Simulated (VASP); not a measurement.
# AlN (I-4m2) in VASP: a series of runs

Runs on AlN. Level: LDA. Tasks: single point.

Program: VASP 6.6.1. These are calculated values, not measurements. Logs are shortened: lines on timing, memory, paths and dates and some standing lists are left out, and cuts for length are marked.

## Step 1: The cell of the first run

Symmetry: I-4m2, No. 119, tetragonal system. Conventional cell: a = 3.027 Å, b = 3.027 Å, c = 4.455 Å, α = 90.00°, β = 90.00°, γ = 90.00°. Around Al (site symmetry -4m2) lie 4 N at 1.88 Å. Around N (site symmetry -4m2) lie 4 Al at 1.88 Å.

Measurements of this composition are mostly on another form, of space group No. 186.

## Step 2: Single point, LDA (biaxial strain -2%)

The input, INCAR:

```
SYSTEM = AlN
ALGO = Normal
EDIFF = 1E-6
ENCUT = 520
ISIF = 2
ISMEAR = 0
LASPH = .True.
LCHARG = .True.
LELF = .True.
LREAL = .False.
LUSENCCL = .False.
LVHAR = .True.
LWAVE = .False.
NBANDS = 11
NELM = 100
PREC = Accurate
SIGMA = 0.01
```

The input, KPOINTS:

```
k-points
0
Gamma
  8 8 8
  0 0 0
```

The input, POSCAR:

```
AlN
1.0
    0.0000000000      2.1403136888      2.2277347961
    2.1403136888      0.0000000000      2.2277347961
    2.1403136888      2.1403136888      0.0000000000
Al N
1 1
Direct
    0.0000000000      0.0000000000      0.0000000000
    0.2500000000      0.2500000000      0.2500000000
```

Potentials or basis: VASP PAW LDA potentials, release 64 (Al, N).

Started as:

```console
$ cat potpaw_LDA.64/Al/POTCAR potpaw_LDA.64/N/POTCAR > POTCAR
$ mpirun -np 1 vasp_std > vasp.out
```

OUTCAR:

```text
SYSTEM = AlN
   EDIFF = 1E-6
   ENCUT = 520
   ISIF = 2
   ISMEAR = 0
   LASPH = .True.
   LREAL = .False.
   NELM = 100
   PREC = Accurate

 ion  position               nearest neighbor table
   1  0.000  0.000  0.000-   2 1.88   2 1.88   2 1.88   2 1.88
   2  0.250  0.250  0.250-   1 1.88   1 1.88   1 1.88   1 1.88

  LATTYP: Found a body centered tetragonal cell.
 ALAT       =     3.0268606464
 C/A-ratio  =     1.4719771118

  Lattice vectors:

 A1 = (  -2.1403136888,   0.0000000000,   2.2277347961)
 A2 = (   2.1403136888,   0.0000000000,   2.2277347961)
 A3 = (   0.0000000000,   2.1403136888,  -2.2277347961)

Analysis of symmetry for initial positions (statically):
=====================================================================
 Subroutine PRICEL returns:
 Original cell was already a primitive cell.

 Routine SETGRP: Setting up the symmetry group for a
 body centered tetragonal supercell.

 Subroutine GETGRP returns: Found  8 space group operations
 (whereof  8 operations were pure point group operations)
 out of a pool of 16 trial point group operations.

The static configuration has the point symmetry D_2d.

Analysis of symmetry for dynamics (positions and initial velocities):
=====================================================================
 Subroutine PRICEL returns:
 Original cell was already a primitive cell.

 Routine SETGRP: Setting up the symmetry group for a
 body centered tetragonal supercell.

 Subroutine GETGRP returns: Found  8 space group operations
 (whereof  8 operations were pure point group operations)
 out of a pool of 16 trial point group operations.

The dynamic configuration has the point symmetry D_2d.

 Subroutine INISYM returns: Found  8 space group operations
 (whereof  8 operations are pure point group operations),
 and found     1 'primitive' translations

----------------------------------------------------------------------------------------

                                     Primitive cell

  volume of cell :      20.4103

  direct lattice vectors                    reciprocal lattice vectors
     0.000000000  2.140313689  2.227734796    -0.233610616  0.233610616  0.224443233
     2.140313689  0.000000000  2.227734796     0.233610616 -0.233610616  0.224443233
     2.140313689  2.140313689  0.000000000     0.233610616  0.233610616 -0.224443233

  length of vectors
     3.089295228  3.089295228  3.026860646     0.399402810  0.399402810  0.399402810

  position of ions in fractional coordinates (direct lattice)
[... 83 lines left out ...]
   IBRION =     -1    ionic relax: 0-MD 1-quasi-New 2-CG
   NFREE  =      0    steps in history (QN), initial steepest desc. (CG)
   ISIF   =      2    stress and relaxation
   ISYM   =      2    0-nonsym 1-usesym 2-fastsym
   POTIM  = 0.5000    time-step for ionic-motion
   TEBEG  =    0.0;   TEEND  =   0.0 temperature during run
   PSTRESS=    0.0 pullay stress
   NELECT =       8.0000    total number of electrons
   NUPDOWN=      -1.0000    fix difference up-down
   EMIN   =  10.00;   EMAX   =-10.00  energy-range for DOS
   EFERMI =   0.00;   METHOD = LEGACY
   ISMEAR =     0;   SIGMA  =   0.01  broadening in eV -4-tet -1-fermi 0-gaus
   EFERMI_NEDOS =   21; number of points for ismear=-14 and -15
   IALGO  =     38    algorithm
   IMIX   =      4    mixing-type and parameters
     AMIX     =   0.40;   BMIX     =  1.00
     AMIX_MAG =   1.60;   BMIX_MAG =  1.00
  volume/ion in A,a.u.               =      10.21        68.87
  Fermi-wavevector in a.u.,A,eV,Ry     =   1.198088  2.264058 19.530004  1.435415
  Thomas-Fermi vector in A             =   2.333986
   LORBIT       =      0    0 simple, 1 ext, 2 COOP (PROOUT), +10 PAW based schemes
   GGA     = CA    functional components
   LHFCALC =     F    Hartree Fock is set to
   AEXX    =    0.0000 exact exchange contribution
   IVDW    =     0    specifies the selected vdW correction
   LEPSILON=     F    determine dielectric tensor
   LRPA    =     F    only Hartree local field effects (RPA)
 non-spin polarized calculation
 Gauss-broadening in eV      SIGMA  =   0.01
  energy-cutoff  :      520.00
  volume of cell :       20.41
 maximum number of plane-waves:       560
   NGX = 11   NGY = 11   NGZ = 11

 number of electron       8.0000000 magnetization

 Free energy of the ion-electron system (eV)
  ---------------------------------------------------
  ext. energy  EPLUGINS =         0.00000000
  ---------------------------------------------------
  free energy    TOTEN  =       -16.36504683 eV

  energy without entropy =      -16.36504683  energy(sigma->0) =      -16.36504683

 E-fermi :   6.1063     XC(G=0): -11.3573

 val. band max:        5.9728638473   @ k =   0.0000   0.0000   0.0000
 cond. band min:       9.0841925485   @ k =   0.5000   0.0000   0.5000
 fundamental gap:      3.1113287012
 Fermi energy:         6.1062729237

 k-point     1 :       0.0000    0.0000    0.0000
  band No.  band energies     occupation
      1      -9.0363      2.00000
      2       5.7902      2.00000
      3       5.9729      2.00000
      4       5.9729      2.00000
      5      10.3209      0.00000
      6      18.4370      0.00000
      7      18.4370      0.00000
      8      18.4723      0.00000
      9      22.8456      0.00000
     10      24.0588      0.00000
     11      24.2564      0.00000
[... 309 lines left out ...]
 k-point    24 :       0.3750    0.0000    0.1250
  band No.  band energies     occupation
      1      -7.3893      2.00000
      2       1.3931      2.00000
      3       4.9908      2.00000
      4       5.2127      2.00000
      5      13.0457      0.00000
      6      15.7669      0.00000
      7      17.5273      0.00000
      8      18.2503      0.00000
      9      21.5509      0.00000
     10      24.9131      0.00000
     11      25.6649      0.00000

 [... further k-points ...]
[... 5 lines left out ...]
  --------------------------------------------------------------------------------------
  -------------------------------------------------------------------------------------
  Total        0.3999259      0.3999259     -0.3743923      0.0000000      0.0000000      0.0000000
  in kB       31.3936478     31.3936478    -29.3892912      0.0000000      0.0000000      0.0000000
  external PRESSURE =      11.1326681 kB  Pullay stress =       0.0000000 kB

 VOLUME and BASIS-vectors are now :
 -----------------------------------------------------------------------------
  energy-cutoff  :      520.00
  volume of cell :       20.41
      direct lattice vectors                 reciprocal lattice vectors
     0.000000000  2.140313689  2.227734796    -0.233610616  0.233610616  0.224443233
     2.140313689  0.000000000  2.227734796     0.233610616 -0.233610616  0.224443233
     2.140313689  2.140313689  0.000000000     0.233610616  0.233610616 -0.224443233

 POSITION                                       TOTAL-FORCE (eV/Angst)
 -----------------------------------------------------------------------------------
      0.00000      0.00000      0.00000         0.000000      0.000000      0.000000
      1.07016      1.07016      1.11387         0.000000      0.000000     -0.000000
 -----------------------------------------------------------------------------------
    total drift:                                0.000000      0.000000     -0.000000

  FREE ENERGIE OF THE ION-ELECTRON SYSTEM (eV)
  ---------------------------------------------------
  free  energy   TOTEN  =       -16.3650468259 eV

  energy  without entropy=      -16.3650468259  energy(sigma->0) =      -16.36504683
```

stdout:

```text
Offloading initialized ...    1 GPUs detected
 POSCAR found type information on POSCAR AlN
 POSCAR found :  2 types and       2 ions
 scaLAPACK will be used selectively (only on CPU)
 LDA part: xc-table for (Slater(with rela. corr.)+CA(PZ))
 , standard interpolation
 POSCAR, INCAR and KPOINTS ok, starting setup
 FFT: planning ... GRIDC
 FFT: planning ... GRID_SOFT
 FFT: planning ... GRID
 WAVECAR not read
 entering main loop
```

It took 62 s on 1 × NVIDIA H100 80GB with 1 thread of AMD EPYC 7R13 (Zen 3), shared host; peak memory 1.2 GiB.

What came out:

| Item | Value |
| --- | --- |
| Free energy | -16.3650 eV |
| Pressure | 1.1 GPa |
| Band gap on the k mesh | 3.11 eV, indirect (least direct gap 4.35 eV) |

## Step 3: Single point, LDA (biaxial strain -1%)

The input, INCAR:

```
SYSTEM = AlN
PREC = Accurate ; ENCUT = 520
EDIFF = 1E-6 ; ISMEAR = 0
SIGMA = 0.01 ; LREAL = .FALSE.
LASPH = .TRUE. ; NELM = 80
ALGO = Normal ; ISIF = 2
LWAVE = .FALSE. ; LCHARG = .FALSE.
GGA = CA ; NBANDS = 11
LUSENCCL = .FALSE.
```

The input, KPOINTS:

```
regular mesh
0
G
  8 8 8
  0 0 0
```

The input, POSCAR:

```
AlN
1.0
    0.0000000000      2.1621536244      2.2063850036
    2.1621536244      0.0000000000      2.2063850036
    2.1621536244      2.1621536244      0.0000000000
Al N
1 1
Direct
    0.0000000000      0.0000000000      0.0000000000
    0.2500000000      0.2500000000      0.2500000000
```

Potentials or basis: VASP PAW LDA potentials, release 64 (Al, N).

Started as:

```console
$ cat potpaw_LDA.64/Al/POTCAR potpaw_LDA.64/N/POTCAR > POTCAR
$ mpirun -np 1 vasp_std > vasp.out
```

Wall time 60 s (1 × NVIDIA H100 80GB with 1 thread of AMD EPYC 7R13 (Zen 3), shared host); peak memory 1.2 GiB.

It converged, with:

| Property | Result |
| --- | --- |
| Free energy | -16.3728 eV |
| Pressure | -1.0 GPa |
| Band gap on the k mesh | 3.17 eV, indirect (least direct gap 4.29 eV) |

Stress tensor (GPa, compression positive):
```
-0.08  0.00  0.00
 0.00 -0.08  0.00
 0.00  0.00 -2.99
```

Levels at points of the mesh, in eV from the valence-band top:
| k point | band 1 | band 2 | band 3 | band 4 | band 5 | band 6 | band 7 | band 8 | band 9 |
| --- | --- | --- | --- | --- | --- | --- | --- | --- | --- |
| (0.00, 0.00, 0.00) | -14.91 | -0.09 | 0.00 | 0.00 | 4.29 | 12.39 | 12.39 | 12.42 | 17.22 |
| (0.50, 0.00, 0.00) | -12.76 | -5.98 | -0.60 | -0.43 | 7.31 | 9.80 | 10.83 | 11.18 | 17.82 |
| (0.50, 0.50, 0.00) | -12.15 | -5.15 | -1.72 | -1.72 | 3.27 | 8.65 | 13.61 | 15.69 | 15.69 |
| (0.50, 0.00, 0.50) | -12.06 | -4.95 | -1.89 | -1.89 | 3.17 | 8.33 | 13.97 | 15.22 | 15.83 |

## Step 4: Single point, LDA (biaxial strain +2%)

The input, INCAR:

```
ALGO     = Normal         # electronic algorithm
EDIFF    = 1E-6           # SCF threshold, eV
ENCUT    = 520            # plane-wave cutoff, eV
GGA      = CA             # functional
ISIF     = 2              # what is computed and relaxed
ISMEAR   = 0              # smearing method
LASPH    = True           # aspherical terms in the spheres
LCHARG   = True           # write CHGCAR
LELF     = True           # ELF
LREAL    = False          # projectors in reciprocal space
LUSENCCL = False        
LVHAR    = True         
LWAVE    = False          # write WAVECAR
NBANDS   = 11             # bands
NELM     = 60             # most SCF steps
PREC     = Accurate       # precision mode
SIGMA    = 0.01           # smearing width, eV
```

The input, KPOINTS:

```
k-points
0
Gamma
  8 8 8
```

The input, POSCAR:

```
AlN
1.0
    0.0000000000      2.2276734312      2.1356803033
    2.2276734312      0.0000000000      2.1356803033
    2.2276734312      2.2276734312      0.0000000000
Al N
1 1
Direct
    0.0000000000      0.0000000000      0.0000000000
    0.2500000000      0.2500000000      0.2500000000
```

Started as:

```console
$ cat potpaw_LDA.64/Al/POTCAR potpaw_LDA.64/N/POTCAR > POTCAR
$ mpirun -np 1 vasp_std > vasp.out
```

It took 60 s on 1 × NVIDIA H100 80GB with 1 thread of AMD EPYC 7R13 (Zen 3), shared host; peak memory 1.2 GiB.

It converged, with:

```yaml
Free_energy: -16.3525 eV
Pressure: -6.5 GPa
Band_gap_on_the_k_mesh: 2.99 eV, indirect (least direct gap 3.96 eV)
```

Stress tensor (GPa, compression positive):
```
-8.18  0.00  0.00
 0.00 -8.18  0.00
 0.00  0.00 -3.11
```

Levels at points of the mesh, in eV from the valence-band top:
| k point | band 2 | band 3 | band 4 | band 5 | band 6 | band 7 |
| --- | --- | --- | --- | --- | --- | --- |
| (0.00, 0.00, 0.00) | -0.16 | -0.16 | 0.00 | 3.96 | 12.03 | 12.08 |
| (0.50, 0.00, 0.00) | -5.95 | -0.76 | -0.43 | 6.94 | 9.55 | 10.37 |
| (0.50, 0.50, 0.00) | -4.74 | -2.11 | -2.11 | 2.99 | 7.76 | 13.89 |
| (0.50, 0.00, 0.50) | -5.15 | -1.77 | -1.76 | 3.18 | 8.41 | 13.15 |

## Step 5: Overview

```csv
cell,gap on the mesh (eV),pressure (GPa)
biaxial strain -2%,3.11,1.1
biaxial strain -1%,3.17,-1.0
biaxial strain +2%,2.99,-6.5
```

Alike in all rows: task single point; level LDA; potentials or basis VASP PAW LDA potentials, release 64 (Al, N); no spin polarisation; k mesh 8 × 8 × 8; cutoff (eV) 520; smearing gaussian 0.01 eV.

Total energies depend on the potentials used, so only differences within one code and one set of settings carry meaning.
